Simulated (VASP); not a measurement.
A run of VASP 6.6.1 is set up as follows.

POSCAR

```
Si3N4
1.0
    7.6633883346      0.0000000000      0.0000000000
   -3.8316941673      6.6366889768      0.0000000000
    0.0000000000      0.0000000000      5.8522779955
Si N
12 16
Direct
    0.2310993364      0.8249884716      0.3750000000
    0.4061108648      0.2310993364      0.1250000000
    0.8249884716      0.5938891352      0.1250000000
    0.1750115284      0.4061108648      0.3750000000
    0.5938891352      0.7689006636      0.3750000000
    0.7689006636      0.1750115284      0.1250000000
    0.2310993364      0.8249884716      0.8750000000
    0.4061108648      0.2310993364      0.6250000000
    0.8249884716      0.5938891352      0.6250000000
    0.1750115284      0.4061108648      0.8750000000
    0.5938891352      0.7689006636      0.8750000000
    0.7689006636      0.1750115284      0.6250000000
    0.3333333333      0.6666666667      0.3750000000
    0.6666666667      0.3333333333      0.1250000000
    0.9691753813      0.6699950340      0.3750000000
    0.2991803472      0.9691753813      0.1250000000
    0.6699950340      0.7008196528      0.1250000000
    0.3300049660      0.2991803472      0.3750000000
    0.0308246187      0.3300049660      0.1250000000
    0.7008196528      0.0308246187      0.3750000000
    0.3333333333      0.6666666667      0.8750000000
    0.6666666667      0.3333333333      0.6250000000
    0.9691753813      0.6699950340      0.8750000000
    0.2991803472      0.9691753813      0.6250000000
    0.6699950340      0.7008196528      0.6250000000
    0.3300049660      0.2991803472      0.8750000000
    0.0308246187      0.3300049660      0.6250000000
    0.7008196528      0.0308246187      0.8750000000
```

Contents of INCAR.step1:

```
SYSTEM = Si3N4
ALGO = Normal
EDIFF = 1E-5
ENCUT = 520
GGA = PE
ISIF = 2
ISMEAR = 0
LASPH = .TRUE.
LCHARG = .FALSE.
LREAL = Auto
LWAVE = .TRUE.
NBANDS = 84
NELM = 60
PREC = Accurate
SIGMA = 0.01
```

File INCAR.step2:

```
SYSTEM = Si3N4
ALGO = Normal
EDIFF = 1E-6
ENCUT = 520
GGA = PE
HFSCREEN = 0.2079
ISIF = 2
ISMEAR = 0
ISTART = 1
LASPH = .TRUE.
LCHARG = .FALSE.
LHFCALC = .TRUE.
LREAL = Auto
LWAVE = .FALSE.
NBANDS = 84
NELM = 60
PREC = Accurate
PRECFOCK = Fast
SIGMA = 0.01
```

File KPOINTS:

```
Automatic mesh
0
Gamma
  1 1 1
  0.25 0.25 0.25
```

Potentials or basis: VASP PAW PBE potentials, release 64 (Si, N).

The run is started by

```bash
$ cat potpaw_PBE.64/Si/POTCAR potpaw_PBE.64/N/POTCAR > POTCAR
$ cp INCAR.step1 INCAR
$ mpirun -np 1 vasp_std > vasp.out
$ cp INCAR.step2 INCAR
$ mpirun -np 1 vasp_std > vasp.out
```

Task: Estimate the pressure.

Result: -6.8 GPa.

Task: Predict the largest force.

Result: 0.050 eV/Å.

Forces on the atoms (eV/Å):
```
Si   0.024 -0.043  0.000
Si   0.050 -0.001  0.000
Si  -0.026 -0.042  0.000
Si   0.026  0.042  0.000
Si  -0.050  0.001  0.000
Si  -0.024  0.043  0.000
Si   0.024 -0.043  0.000
Si   0.050 -0.001  0.000
Si  -0.026 -0.042  0.000
Si   0.026  0.042  0.000
Si  -0.050  0.001  0.000
Si  -0.024  0.043  0.000
N    0.000  0.000  0.000
N    0.000  0.000  0.000
N   -0.010 -0.017  0.000
N    0.009 -0.017  0.000
N   -0.020  0.000  0.000
N    0.020  0.000  0.000
N    0.010  0.017  0.000
N   -0.009  0.017  0.000
N    0.000  0.000  0.000
N    0.000  0.000  0.000
N   -0.010 -0.017  0.000
N    0.009 -0.017  0.000
N   -0.020  0.000  0.000
N    0.020  0.000  0.000
N    0.010  0.017  0.000
N   -0.009  0.017  0.000
```

Caveat: the k points lie up to 1.07 Å⁻¹ apart; the PAW data sets were made with another functional, which shifts forces and pressure a little.

Time and hardware: the HSE06 single point behind this (28 atoms in its input) needed 12 min of wall time on one MPI rank of Intel Xeon 6975P-C (Granite Rapids). The host was shared with other jobs, which can slow a run.
